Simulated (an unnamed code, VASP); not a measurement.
**Cross-check of AlAs between VASP and the unnamed code**

One calculation is typed for both programs; each brings its own data sets. How far apart do they land? The cell is taken from a series of runs on this material, whose earlier steps may have relaxed, scaled, displaced or heated it; both programs get it as it stands.

Program: the unnamed code. Level of theory: plane waves, with VASP 6.6.1 beside it; LDA. Results are calculated unless marked as measured.

### Step 1. Set-up

It takes space group I-4m2 (No. 119, tetragonal). Conventional cell: a = 4.139 Å, b = 4.139 Å, c = 5.388 Å, α = 90.00°, β = 90.00°, γ = 90.00°. Al has 4 As at 2.47 Å nearest. Nearest to As lie 4 Al at 2.47 Å. Farther neighbours are not listed.

### Step 2. VASP: zone-centre phonons, LDA

Second derivatives magnify differences that forces hide, and they need a tight electronic threshold.

Lines of VASP's logs that name or quote its potential files are left out.

Input file INCAR:

```
SYSTEM = AlAs
PREC = Accurate
ENCUT = 500
EDIFF = 1E-08
NELM = 120
ISMEAR = 0
SIGMA = 0.01
LREAL = .FALSE.
ALGO = Normal
GGA = CA
NBANDS = 10
LORBIT = 11
LWAVE = .FALSE.
LCHARG = .FALSE.
ISIF = 2
IBRION = 8
LEPSILON = .TRUE.
LASPH = .TRUE.
GGA_COMPAT = .FALSE.
EFERMI = MIDGAP
KPAR = 2
```

Input file POSCAR:

```
AlAs
1.0
    0.0000000000      2.9270141820      2.6939945323
    2.9270141820      0.0000000000      2.6939945323
    2.9270141820      2.9270141820      0.0000000000
Al As
1 1
Direct
    0.0000000000      0.0000000000      0.0000000000
    0.7500000000      0.7500000000      0.7500000000
```

Input file KPOINTS:

```
Automatic mesh
0
Gamma
12 12 12
0 0 0
```

PAW data sets: Al and As (LDA family, release 64).

The run is started by

```sh
$ mpirun -np 2 vasp_std
```

Numbers of over 12 decimals in the logs are rounded to 6 here.

Log:

```text
[banner, memory and clock lines left out]
running    2 mpi-ranks, on    1 nodes
 distrk:  each k-point on    1 cores,    2 groups
 distr:  one band on    1 cores,    1 groups

 POSCAR found type information on POSCAR AlAs
 POSCAR found :  2 types and       2 ions
 LDA part: xc-table for (Slater(with rela. corr.)+CA(PZ))
 , standard interpolation
 POSCAR, INCAR and KPOINTS ok, starting setup
 FFT: planning ... GRIDC
 FFT: planning ... GRID_SOFT
 FFT: planning ... GRID
 WAVECAR not read
 entering main loop
       N       E                     dE             d eps       ncg     rms          rms(c)
DAV:   1     0.125759960651E+02    0.12576E+02   -0.29448E+03  3300   0.581E+02
DAV:   2    -0.985768907922E+01   -0.22434E+02   -0.21627E+02  4300   0.874E+01
DAV:   3    -0.107779904261E+02   -0.92030E+00   -0.91920E+00  4082   0.189E+01
DAV:   4    -0.107840895329E+02   -0.60991E-02   -0.60987E-02  3878   0.181E+00
DAV:   5    -0.107841660978E+02   -0.76565E-04   -0.76565E-04  3950   0.194E-01    0.330E+00
DAV:   6    -0.105312034323E+02    0.25296E+00   -0.44104E-01  3508   0.253E+00    0.185E+00
DAV:   7    -0.104776458501E+02    0.53558E-01   -0.18408E-01  3916   0.173E+00    0.662E-01
DAV:   8    -0.104739105582E+02    0.37353E-02   -0.13630E-02  3500   0.563E-01    0.952E-02
DAV:   9    -0.104738582757E+02    0.52282E-04   -0.83234E-04  3622   0.153E-01    0.446E-02
DAV:  10    -0.104738717530E+02   -0.13477E-04   -0.34128E-05  3678   0.329E-02    0.979E-03
DAV:  11    -0.104738730153E+02   -0.12623E-05   -0.28553E-06  3848   0.962E-03    0.539E-03
DAV:  12    -0.104738727178E+02    0.29749E-06   -0.13863E-06  3518   0.480E-03    0.124E-03
DAV:  13    -0.104738727204E+02   -0.25972E-08   -0.38488E-08  3814   0.130E-03
   1 F= -.10473873E+02 E0= -.10473873E+02  d E =0.000000E+00
 Linear response reoptimize wavefunctions to high precision
DAV:   1    -0.104738727184E+02    0.20170E-08   -0.64200E-09  3566   0.356E-04
DAV:   2    -0.104738727184E+02   -0.19043E-10   -0.11857E-10  1832   0.803E-05
 Linear response G [H, r] |phi>, progress :
  Direction:   1
       N       E                     dE             d eps       ncg     rms
RMM:   1    -0.419704642680E+02   -0.41970E+02    0.47064E+01  8423   0.439E+01
RMM:   2    -0.341581452927E+02    0.78123E+01   -0.35038E+00  5360   0.112E+01
RMM:   3    -0.341629043988E+02   -0.47591E-02   -0.72692E-02  5475   0.155E+00
RMM:   4    -0.341629445615E+02   -0.40163E-04   -0.27205E-03  5770   0.241E-01
RMM:   5    -0.341628300238E+02    0.11454E-03   -0.21017E-04  5707   0.419E-02
RMM:   6    -0.341628245926E+02    0.54312E-05   -0.10948E-04  5920   0.843E-03
RMM:   7    -0.341628245101E+02    0.82504E-07   -0.11071E-04  5908   0.190E-03
RMM:   8    -0.341628249645E+02   -0.45441E-06   -0.13839E-04  6032   0.630E-04
RMM:   9    -0.341628283344E+02   -0.33699E-05   -0.27964E-04  4987   0.361E-04
RMM:  10    -0.341628326580E+02   -0.43236E-05   -0.51118E-04  3908   0.314E-04
RMM:  11    -0.341628157899E+02    0.16868E-04   -0.23951E-04  3337   0.310E-04
RMM:  12    -0.341628154919E+02    0.29801E-06   -0.11715E-04  2854   0.307E-04
RMM:  13    -0.341628148935E+02    0.59845E-06   -0.57317E-05  2382   0.306E-04
 Linear response G [H, r] |phi>, progress :
  Direction:   2
       N       E                     dE             d eps       ncg     rms
RMM:   1    -0.365797110238E+02   -0.36580E+02    0.72209E+01  8327   0.423E+01
RMM:   2    -0.302097039322E+02    0.63700E+01   -0.30498E+00  5388   0.105E+01
RMM:   3    -0.302179239066E+02   -0.82200E-02   -0.65302E-02  5488   0.146E+00
RMM:   4    -0.302178756309E+02    0.48276E-04   -0.22325E-03  5791   0.230E-01
RMM:   5    -0.302177798863E+02    0.95745E-04    0.10356E-05  5763   0.404E-02
RMM:   6    -0.302177740571E+02    0.58292E-05    0.11418E-04  5969   0.813E-03
RMM:   7    -0.302177736855E+02    0.37155E-06    0.12225E-04  5949   0.179E-03
RMM:   8    -0.302177735354E+02    0.15012E-06    0.13811E-04  6043   0.550E-04
RMM:   9    -0.302177728795E+02    0.65589E-06    0.23546E-04  4977   0.285E-04
RMM:  10    -0.302177731545E+02   -0.27500E-06    0.45787E-04  4034   0.240E-04
RMM:  11    -0.302177820481E+02   -0.88936E-05    0.41394E-05  3398   0.234E-04
RMM:  12    -0.302177791337E+02    0.29144E-05    0.19201E-04  2900   0.233E-04
RMM:  13    -0.302177835069E+02   -0.43732E-05    0.32700E-05  2350   0.233E-04
 Linear response G [H, r] |phi>, progress :
  Direction:   3
       N       E                     dE             d eps       ncg     rms
RMM:   1    -0.379796058537E+02   -0.37980E+02    0.78715E+01  8170   0.435E+01
RMM:   2    -0.321888691515E+02    0.57907E+01   -0.31405E+00  5321   0.107E+01
RMM:   3    -0.322014341075E+02   -0.12565E-01   -0.58506E-02  5447   0.146E+00
RMM:   4    -0.322018230282E+02   -0.38892E-03   -0.11037E-03  5765   0.228E-01
RMM:   5    -0.322018420508E+02   -0.19023E-04   -0.41070E-05  5764   0.396E-02
RMM:   6    -0.322018426007E+02   -0.54989E-06   -0.31218E-06  5936   0.798E-03
[...]
change of polarisation eV/A/(eV/A) component  2 :     0.824     2.161    -0.542
 dielectric tensor                  component  2 :     3.230     9.470    -2.124
 Linear response to external field (no local field effect), progress :
  Direction:   3
       N       E                     dE             d eps       ncg     rms          rms(c)
[...]
change of polarisation eV/A/(eV/A) component  2 :     0.391     2.316     0.035
 dielectric tensor                  component  2 :     1.533    10.077     0.138
 Linear response to external field, progress :
  Direction:   3
       N       E                     dE             d eps       ncg     rms          rms(c)
RMM:   1    -0.115294543826E+01   -0.11529E+01   -0.50899E+00 12810   0.321E+00
RMM:   2    -0.119128137318E+01   -0.38336E-01   -0.14104E-02  9171   0.594E-01    0.147E+00
RMM:   3    -0.114367420314E+01    0.47607E-01   -0.30300E-02  9182   0.770E-01    0.823E-01
RMM:   4    -0.117835493013E+01   -0.34681E-01   -0.32699E-02  9214   0.832E-01    0.140E-01
RMM:   5    -0.119072881110E+01   -0.12374E-01   -0.92298E-04  9318   0.181E-01    0.190E-02
RMM:   6    -0.119127243106E+01   -0.54362E-03   -0.22352E-05  9629   0.281E-02    0.107E-02
RMM:   7    -0.119166407505E+01   -0.39164E-03   -0.19001E-06  9490   0.847E-03    0.854E-04
RMM:   8    -0.119167041057E+01   -0.63355E-05   -0.20341E-08  9984   0.114E-03    0.339E-04
RMM:   9    -0.119166868511E+01    0.17255E-05    0.16603E-07  9733   0.339E-04    0.298E-05
RMM:  10    -0.119166984772E+01   -0.11626E-05    0.40777E-08  8442   0.623E-05    0.139E-05
RMM:  11    -0.119166952026E+01    0.32746E-06   -0.30254E-07  5064   0.359E-05    0.279E-06
 change of polarisation eV/A/(eV/A) component  3 :     0.838     0.212     2.214
 dielectric tensor                  component  3 :     3.287     0.831     9.680
 Linear response DOF=           4
 Linear response progress:
  Degree of freedom:   1/  4
       N       E                     dE             d eps       ncg     rms          rms(c)
RMM:   1    -0.714166786841E-02   -0.71417E-02    0.16067E-03 22870   0.545E-01
RMM:   2    -0.596970628201E-02    0.11720E-02   -0.49455E-04 14787   0.136E-01    0.486E-02
RMM:   3    -0.591190102429E-02    0.57805E-04   -0.14344E-05 15915   0.246E-02    0.295E-02
RMM:   4    -0.587874667207E-02    0.33154E-04   -0.91391E-06 15569   0.196E-02    0.230E-03
RMM:   5    -0.587142889812E-02    0.73178E-05   -0.31439E-07 16363   0.297E-03    0.667E-04
RMM:   6    -0.586890699538E-02    0.25219E-05   -0.18884E-08 16345   0.835E-04    0.239E-04
RMM:   7    -0.586846214480E-02    0.44485E-06    0.57182E-09 16423   0.237E-04    0.422E-05
RMM:   8    -0.586842488409E-02    0.37261E-07    0.64966E-09 16700   0.441E-05    0.175E-05
RMM:   9    -0.586843619615E-02   -0.11312E-07    0.71674E-09 16803   0.191E-05    0.258E-06
RMM:  10    -0.586842962774E-02    0.65684E-08    0.14771E-08 16804   0.782E-06    0.750E-07
 first order change of Fermi-energy   0.17282E-04
 force on displaced ion       1 direction 1 :  -8.713   0.000  -0.000
 Born effective charge ion    1 direction 1 :   2.297   0.000   0.000
 Linear response progress:
  Degree of freedom:   2/  4
       N       E                     dE             d eps       ncg     rms          rms(c)
RMM:   1    -0.664180924405E-02   -0.66418E-02    0.43004E-04 12926   0.514E-01
RMM:   2    -0.568708159762E-02    0.95473E-03   -0.45778E-04  8663   0.132E-01    0.467E-02
RMM:   3    -0.560416701018E-02    0.82915E-04   -0.10926E-05  9259   0.234E-02    0.287E-02
RMM:   4    -0.553469884742E-02    0.69468E-04   -0.77877E-06  9051   0.196E-02    0.175E-03
RMM:   5    -0.552889516172E-02    0.58037E-05   -0.15508E-07  9539   0.232E-03    0.755E-04
RMM:   6    -0.552593401956E-02    0.29611E-05   -0.20968E-08  9440   0.798E-04    0.187E-04
RMM:   7    -0.552571483883E-02    0.21918E-06   -0.59131E-10  9552   0.163E-04    0.383E-05
RMM:   8    -0.552579980122E-02   -0.84962E-07   -0.13391E-10  9741   0.420E-05    0.923E-06
RMM:   9    -0.552579151082E-02    0.82904E-08   -0.46913E-11  9967   0.136E-05    0.229E-06
 first order change of Fermi-energy   0.13341E-03
 force on displaced ion       1 direction 3 :   0.000   0.000  -8.348
 Born effective charge ion    1 direction 3 :   0.000   0.000   1.921
 Linear response progress:
  Degree of freedom:   3/  4
       N       E                     dE             d eps       ncg     rms          rms(c)
RMM:   1    -0.461044117352E-01   -0.46104E-01    0.87658E-02 22263   0.118E+00
RMM:   2    -0.461528403986E-01   -0.48429E-04   -0.92342E-04 15343   0.202E-01    0.882E-02
RMM:   3    -0.462915172753E-01   -0.13868E-03   -0.78837E-05 15782   0.448E-02    0.496E-02
RMM:   4    -0.466524024350E-01   -0.36089E-03   -0.66614E-05 15410   0.394E-02    0.633E-03
RMM:   5    -0.466445295498E-01    0.78729E-05   -0.20412E-06 16238   0.794E-03    0.217E-03
RMM:   6    -0.466392710338E-01    0.52585E-05   -0.59960E-08 16743   0.116E-03    0.121E-03
RMM:   7    -0.466366322212E-01    0.26388E-05   -0.33861E-08 16558   0.384E-04    0.156E-04
RMM:   8    -0.466366636982E-01   -0.31477E-07   -0.30257E-08 16907   0.903E-05    0.184E-05
RMM:   9    -0.466366620337E-01    0.16644E-08   -0.30973E-08 17074   0.312E-05    0.339E-06
 first order change of Fermi-energy   0.52944E-04
 force on displaced ion       2 direction 1 :  -8.712  -0.000  -0.000
 Born effective charge ion    2 direction 1 :  -2.304   0.000   0.000
 Linear response progress:
  Degree of freedom:   4/  4
       N       E                     dE             d eps       ncg     rms          rms(c)
RMM:   1    -0.457380530207E-01   -0.45738E-01    0.80382E-02 12823   0.117E+00
RMM:   2    -0.458011819451E-01   -0.63129E-04   -0.84324E-04  8930   0.194E-01    0.806E-02
RMM:   3    -0.459229290721E-01   -0.12175E-03   -0.56862E-05  9233   0.399E-02    0.460E-02
RMM:   4    -0.462431944933E-01   -0.32027E-03   -0.47933E-05  9100   0.350E-02    0.552E-03
RMM:   5    -0.462357903550E-01    0.74041E-05   -0.12569E-06  9470   0.635E-03    0.187E-03
RMM:   6    -0.462308898307E-01    0.49005E-05   -0.26391E-08  9714   0.959E-04    0.104E-03
RMM:   7    -0.462283573820E-01    0.25324E-05   -0.41960E-09  9710   0.343E-04    0.120E-04
RMM:   8    -0.462282625824E-01    0.94800E-07   -0.15567E-09  9818   0.824E-05    0.310E-05
RMM:   9    -0.462282948110E-01   -0.32229E-07   -0.12403E-09 10057   0.279E-05    0.321E-06
RMM:  10    -0.462283152963E-01   -0.20485E-07   -0.76353E-10 10298   0.157E-05    0.125E-06
RMM:  11    -0.462283158406E-01   -0.54428E-09   -0.18074E-09  7562   0.134E-05    0.333E-07
 first order change of Fermi-energy   0.45245E-03
 force on displaced ion       2 direction 3 :   0.000   0.000  -8.347
 Born effective charge ion    2 direction 3 :   0.000   0.000  -1.931
 Born effective charges drift removed
 Linear response finished
```

OUTCAR, selected parts (step 2):

```text
ion  position               nearest neighbor table
   1  0.000  0.000  0.000-   2 2.47   2 2.47   2 2.47   2 2.47
   2  0.750  0.750  0.750-   1 2.47   1 2.47   1 2.47   1 2.47

  LATTYP: Found a body centered tetragonal cell.
 ALAT       =     4.1394231534
 C/A-ratio  =     1.3016279962

 Subroutine GETGRP returns: Found  8 space group operations
 (whereof  8 operations were pure point group operations)

The static configuration has the point symmetry D_2d.

 Found    163 irreducible k-points:

   k-points           NKPTS =    163   k-points in BZ     NKDIM =    163   number of bands    NBANDS=     10

   dimension x,y,z NGX =    30 NGY =   30 NGZ =   30
   dimension x,y,z NGXF=    60 NGYF=   60 NGZF=   60

   ENCUT  =  500.0 eV  36.75 Ry    6.06 a.u.   7.25  7.25  7.55*2*pi/ulx,y,z

   NELECT =       8.0000    total number of electrons

 k-points in reciprocal lattice and weights: Automatic mesh
   0.00000000  0.00000000  0.00000000       0.001
   0.08333333  0.00000000  0.00000000       0.005
   0.16666667  0.00000000  0.00000000       0.005
   0.25000000  0.00000000  0.00000000       0.005
   0.33333333  0.00000000  0.00000000       0.005
   0.41666667  0.00000000  0.00000000       0.005
   0.50000000  0.00000000  0.00000000       0.002
   0.08333333  0.08333333  0.00000000       0.001
   0.16666667  0.08333333  0.00000000       0.005
[...]
-0.33333333  0.16666667  0.50000000       0.002
  -0.25000000  0.25000000  0.50000000       0.001

 average (electrostatic) potential at core
       1 -74.5728       2 -53.1590

  Total       -1.0387710     -1.0387710      0.0791672      0.0000000      0.0000000      0.0000000
  in kB      -36.0540501    -36.0540501      2.7477639      0.0000000      0.0000000      0.0000000
  external PRESSURE =     -23.1201121 kB  Pullay stress =       0.0000000 kB

  energy-cutoff  :      500.00
  volume of cell :       46.16
      direct lattice vectors                 reciprocal lattice vectors
     0.000000000  2.927014182  2.693994532    -0.170822541  0.170822541  0.185598001
     2.927014182  0.000000000  2.693994532     0.170822541 -0.170822541  0.185598001
     2.927014182  2.927014182  0.000000000     0.170822541  0.170822541 -0.185598001

 POSITION                                       TOTAL-FORCE (eV/Angst)
 -----------------------------------------------------------------------------------
      0.00000      0.00000      0.00000        -0.000000     -0.000000      0.000000
      4.39052      4.39052      4.04099         0.000000      0.000000     -0.000000
 -----------------------------------------------------------------------------------
    total drift:                                0.000000      0.000000     -0.000000

 MACROSCOPIC STATIC DIELECTRIC TENSOR (including local field effects in DFT)
 ------------------------------------------------------
          10.076863     0.000000     0.000000
          -0.000000    10.076863    -0.000000
           0.000000    -0.000000     9.680466
 ------------------------------------------------------

 PIEZOELECTRIC TENSOR (including local field effects)  for field in x, y, z        (C/m^2)
          XX          YY          ZZ          XY          YZ          ZX
  --------------------------------------------------------------------------------
  x     0.00000    -0.00000     0.00000     0.00000     0.65148     0.00000
  y    -0.00000     0.00000    -0.00000     0.00000     0.00000     0.65148
  z     0.00000     0.00000     0.00000     0.70375     0.00000     0.00000

 BORN EFFECTIVE CHARGES (including local field effects) (in |e|, cummulative output)
 ---------------------------------------------------------------------------------
 ion    1
    1     2.30197     0.00000     0.00000
    2     0.00000     2.30197     0.00000
    3     0.00000     0.00000     1.92619
 ion    2
    1    -2.30197     0.00000     0.00000
    2     0.00000    -2.30197    -0.00000
    3     0.00000     0.00000    -1.92619

 Eigenvectors and eigenvalues of the dynamical matrix
 ----------------------------------------------------

   1 f  =   10.360790 THz    65.098764 2PiTHz  345.598757 cm-1    42.848766 meV
             X         Y         Z           dx          dy          dz
      0.000000  0.000000  0.000000    -0.857467    0.000000    0.000000
      4.390521  4.390521  4.040992     0.514539    0.000000    0.000000

   2 f  =   10.360790 THz    65.098764 2PiTHz  345.598757 cm-1    42.848766 meV
             X         Y         Z           dx          dy          dz
      0.000000  0.000000  0.000000     0.000000   -0.857467   -0.000000
      4.390521  4.390521  4.040992     0.000000    0.514539    0.000000

   3 f  =   10.141441 THz    63.720555 2PiTHz  338.282071 cm-1    41.941612 meV
             X         Y         Z           dx          dy          dz
      0.000000  0.000000  0.000000     0.000000    0.000000   -0.857469
      4.390521  4.390521  4.040992     0.000000    0.000000    0.514536

   4 f/i=    0.000242 THz     0.001523 2PiTHz    0.008083 cm-1     0.001002 meV
             X         Y         Z           dx          dy          dz
      0.000000  0.000000  0.000000    -0.514539    0.000000    0.000000
      4.390521  4.390521  4.040992    -0.857467    0.000000    0.000000

   5 f/i=    0.000242 THz     0.001523 2PiTHz    0.008083 cm-1     0.001002 meV
             X         Y         Z           dx          dy          dz
      0.000000  0.000000  0.000000     0.000000   -0.514539    0.000000
      4.390521  4.390521  4.040992     0.000000   -0.857467    0.000001

   6 f/i=    0.000281 THz     0.001765 2PiTHz    0.009369 cm-1     0.001162 meV
             X         Y         Z           dx          dy          dz
      0.000000  0.000000  0.000000     0.000000    0.000000    0.514536
      4.390521  4.390521  4.040992     0.000000    0.000001    0.857469

 MACROSCOPIC STATIC DIELECTRIC TENSOR IONIC CONTRIBUTION
 ------------------------------------------------------
           2.384153    -0.000000     0.000000
          -0.000000     2.384153    -0.000000
           0.000000    -0.000000     1.742306
 ------------------------------------------------------

 ELASTIC MODULI CONTR FROM IONIC RELAXATION (kBar)
 Direction    XX          YY          ZZ          XY          YZ          ZX
 --------------------------------------------------------------------------------
 XX           0.0000      0.0000      0.0000      0.0000      0.0000      0.0000
 YY           0.0000      0.0000      0.0000      0.0000      0.0000      0.0000
 ZZ           0.0000      0.0000      0.0000      0.0000      0.0000      0.0000
 XY           0.0000      0.0000      0.0000   -199.9431     -0.0000      0.0000
 YZ           0.0000      0.0000      0.0000     -0.0000   -172.6881     -0.0000
 ZX           0.0000      0.0000      0.0000      0.0000     -0.0000   -160.1435
 --------------------------------------------------------------------------------

 PIEZOELECTRIC TENSOR IONIC CONTR  for field in x, y, z        (C/m^2)
          XX          YY          ZZ          XY          YZ          ZX
  --------------------------------------------------------------------------------
  x     0.00000     0.00000     0.00000    -0.00000    -0.60377     0.00000
  y     0.00000     0.00000     0.00000     0.00000    -0.00000    -0.58143
  z     0.00000     0.00000     0.00000    -0.55538    -0.00000     0.00000
```

[end of part 1 of 2]

[Lines on the potential files, build, host, timing and source positions are cut from VASP's logs without a mark.]

[Logs are printed without paths, hosts, clocks, repeated set-up lines and the standing remarks that a program may print on its own settings, such as how far it seeks lower states.]

[Hosts, paths, dates, database ids (printed as entryN), source tags and the programs' standing remarks are cut or masked in the printed files.]

[VASP runs that did not converge can be left out without a line of their own.]
